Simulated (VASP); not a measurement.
# Settings for SiO₂: electron localisation function

SiO₂, P3_221 (no. 154), 9 atoms in the cell. PBE, electron localisation function; PAW potentials Si, O (PBE set). VASP 6.6.1.

Wanted: ELF midway between neighbours within 0.01; largest ELF farther than 0.7 Å from a nucleus within 0.02.

ELF midway between neighbours: taken midway between the nearest atoms of each pair of elements, bonded or not: Si-O (1.61 Å), O-O (2.62 Å), Si-Si (3.06 Å). Largest ELF farther than 0.7 Å from a nucleus: the largest value farther than 0.7 Å from every nucleus, which can lie in a semicore shell.

POSCAR:
```
SiO2
1.0
    4.9165578074      0.0000000000      0.0000000000
   -2.4582789037      4.2578639604      0.0000000000
    0.0000000000      0.0000000000      5.4316252501
Si O
3 6
Direct
    0.4687982300      0.0000000000      0.6666666667
    0.5312017700      0.5312017700      0.0000000000
    0.0000000000      0.4687982300      0.3333333333
    0.7314397900      0.1445383600      0.4521804000
    0.8554616400      0.5869014300      0.1188470667
    0.4130985700      0.2685602100      0.7855137333
    0.2685602100      0.4130985700      0.2144862667
    0.5869014300      0.8554616400      0.8811529333
    0.1445383600      0.7314397900      0.5478196000
```

The series start from Cutoff ENCUT (eV): 500; k mesh: 5 × 5 × 4; PREC: Accurate; SCF threshold EDIFF (eV): 1e-6; LREAL: no. Each series keeps the choices made before it, and each single choice may use up half of a tolerance.

## Cutoff ENCUT (eV)

| Cutoff ENCUT (eV) | ELF midway between neighbours, largest deviation | Largest ELF farther than 0.7 Å from a nucleus | SCF iterations | Time (s) |
|---|---|---|---|---|
| 250 | 0.052 | 0.861 | 13 | 4.4 |
| 300 | 0.009 | 0.861 | 14 | 4.8 |
| 350 | 0.012 | 0.860 | 14 | 5.6 |
| 400 | 0.013 | 0.861 | 14 | 5.9 |
| 500 | 0.002 | 0.861 | 14 | 8.3 |
| 600 | 0.002 | 0.862 | 14 | 11 |
| 750 (reference) | 0.000 | 0.863 | 14 | 17 |

## k mesh

| k mesh | ELF midway between neighbours, largest deviation | Largest ELF farther than 0.7 Å from a nucleus | SCF iterations | Time (s) |
|---|---|---|---|---|
| 2 × 2 × 2 | 0.000 | 0.861 | 14 | 3.1 |
| 3 × 3 × 2 | 0.000 | 0.861 | 14 | 4.0 |
| 4 × 4 × 3 | 0.000 | 0.861 | 14 | 5.0 |
| 5 × 5 × 4 | 0.000 | 0.861 | 14 | 8.3 |
| 6 × 6 × 5 | 0.000 | 0.861 | 14 | 12 |
| 7 × 7 × 6 | 0.000 | 0.861 | 14 | 17 |
| 9 × 9 × 7 (reference) | 0.000 | 0.861 | 14 | 28 |

## PREC

| PREC | ELF midway between neighbours, largest deviation | Largest ELF farther than 0.7 Å from a nucleus | SCF iterations | Time (s) |
|---|---|---|---|---|
| Normal | 0.011 | 0.860 | 14 | 2.5 |
| Accurate (reference) | 0.000 | 0.861 | 14 | 3.1 |

## SCF threshold EDIFF (eV)

| SCF threshold EDIFF (eV) | ELF midway between neighbours, largest deviation | Largest ELF farther than 0.7 Å from a nucleus | SCF iterations | Time (s) |
|---|---|---|---|---|
| 0.001 | 0.000 | 0.861 | 11 | 2.6 |
| 0.0001 | 0.000 | 0.861 | 11 | 2.6 |
| 1e-5 | 0.000 | 0.861 | 12 | 2.8 |
| 1e-6 | 0.000 | 0.861 | 14 | 3.1 |
| 1e-7 (reference) | 0.000 | 0.861 | 15 | 3.2 |

## LREAL

| LREAL | ELF midway between neighbours, largest deviation | Largest ELF farther than 0.7 Å from a nucleus | SCF iterations | Time (s) |
|---|---|---|---|---|
| no | 0.000 | 0.861 | 11 | 2.6 |
| Auto | 0.000 | 0.861 | 11 | 2.8 |

## Question

The rows run from the loosest to the tightest (no order: LREAL). For each series: choose the loosest value from which every tighter one stays within half of the tolerance; where there is no order, keep the first row unless others stay within half of the tolerance and take at least 30 % less time, and then take the fastest.

## Answer

- Cutoff ENCUT (eV): 500
- k mesh: 2 × 2 × 2
- PREC: Accurate, the last of the list; the one before it is off by more than half of the tolerance
- SCF threshold EDIFF (eV): 0.001
- LREAL: no

## All choices together

| Input | ELF midway between neighbours, largest deviation | Largest ELF farther than 0.7 Å from a nucleus | Time (s) |
|---|---|---|---|
| program defaults, k points 0.5 per Å apart (naive) | 0.014 | 1.000 | 1.9 |
| chosen settings | 0.002 | 0.861 | 2.6 |
| reference settings throughout | 0.000 | 0.863 | 63 |

The tolerance is met.

Values of the reference run: ELF midway between neighbours: 0.8441, 0.1894, 0.7733.

## The input

INCAR:
```
SYSTEM = SiO2
ALGO = Normal
EDIFF = 0.001
ENCUT = 500
GGA = PE
ISMEAR = 0
LASPH = .TRUE.
LCHARG = .FALSE.
LELF = .TRUE.
LREAL = .FALSE.
LWAVE = .FALSE.
NBANDS = 34
NELM = 120
NPAR = 1
PREC = Accurate
SIGMA = 0.02
```

KPOINTS:
```
Automatic mesh
0
Gamma
  2 2 2
  0 0 0
```

Commands:
```
cat potpaw_PBE.64/Si/POTCAR potpaw_PBE.64/O/POTCAR > POTCAR
mpirun -np 4 vasp_std > vasp.out
```

The chosen input took VASP 6.6.1 2.6 s on 4 cores (Intel Xeon 6975P-C (Granite Rapids)), a shared host.

## An input that fails: ELF asked with k-point parallelism

VASP's message: ELF: KPAR>1 not implemented, sorry.

Changes against the starting input:
```
+ KPAR = 2
```
